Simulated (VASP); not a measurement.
A run of VASP 6.6.1 is set up as follows.

File POSCAR:

```
Sb3Au
1.0
    3.0631950000      0.0000000000      0.0000000000
    0.0000000000      3.0631950000      0.0000000000
    0.0000000000      0.0000000000     11.8151350000
Sb Au
3 1
Direct
    0.0000000000      0.0000000000      0.2312210000
    0.0000000000      0.0000000000      0.5000000000
    0.0000000000      0.0000000000      0.7687790000
    0.0000000000      0.0000000000      0.0000000000
```

File INCAR.step1:

```
  PREC = Accurate
  ENCUT = 520
  ISMEAR = 1
  SIGMA = 0.1
  LREAL = F
  LASPH = T
  NELM = 80
  NBANDS = 21
  GGA = PE
  ALGO = Normal
  EDIFF = 1E-4
  LWAVE = T
  LCHARG = F
```

File INCAR.step2:

```
  PREC = Accurate
  ENCUT = 520
  EDIFF = 1E-6
  ISMEAR = 1
  SIGMA = 0.1
  LREAL = F
  LASPH = T
  NELM = 80
  ALGO = Normal
  ISIF = 2
  LWAVE = F
  LCHARG = F
  METAGGA = R2SCAN
  LMIXTAU = T
  IVDW = 12
  VDW_S6 = 1.0
  VDW_S8 = 0.78981345
  VDW_A1 = 0.49484001
  VDW_A2 = 5.73083694
  NBANDS = 21
  ISTART = 1
```

Contents of KPOINTS:

```
Automatic mesh
0
Gamma
  8 8 2
```

Potentials or basis: VASP PAW PBE potentials, release 64 (Sb, Au).

Command:

```bash
$ cat potpaw_PBE.64/Sb/POTCAR potpaw_PBE.64/Au/POTCAR > POTCAR
$ cp INCAR.step1 INCAR
$ mpirun -np 1 vasp_std > vasp.out
$ cp INCAR.step2 INCAR
$ mpirun -np 1 vasp_std > vasp.out
```

Task: What does it give for the largest force?

Result: 0.052 eV/Å.

Task: What does it give for the band gap on the k mesh?

Result: Zero (bands 13 and 14 overlap by 5.78 eV).

Task: Predict the dispersion energy per atom.

Result: -0.228 eV.

Stress tensor (GPa, compression positive):
```
-2.27  0.00  0.00
 0.00 -2.27  0.00
 0.00  0.00 -4.27
```

Caveat: three body term missing; the PAW data sets were made with another functional, which shifts forces and pressure a little; spin-orbit coupling is left out, which moves the levels of the heavy elements.

Time and hardware: the r2SCAN+D3(BJ) single point behind this (4 atoms in its input) needed 69 s of wall time on one MPI rank of Intel Xeon 6975P-C (Granite Rapids). The host was shared, so the time is rough.
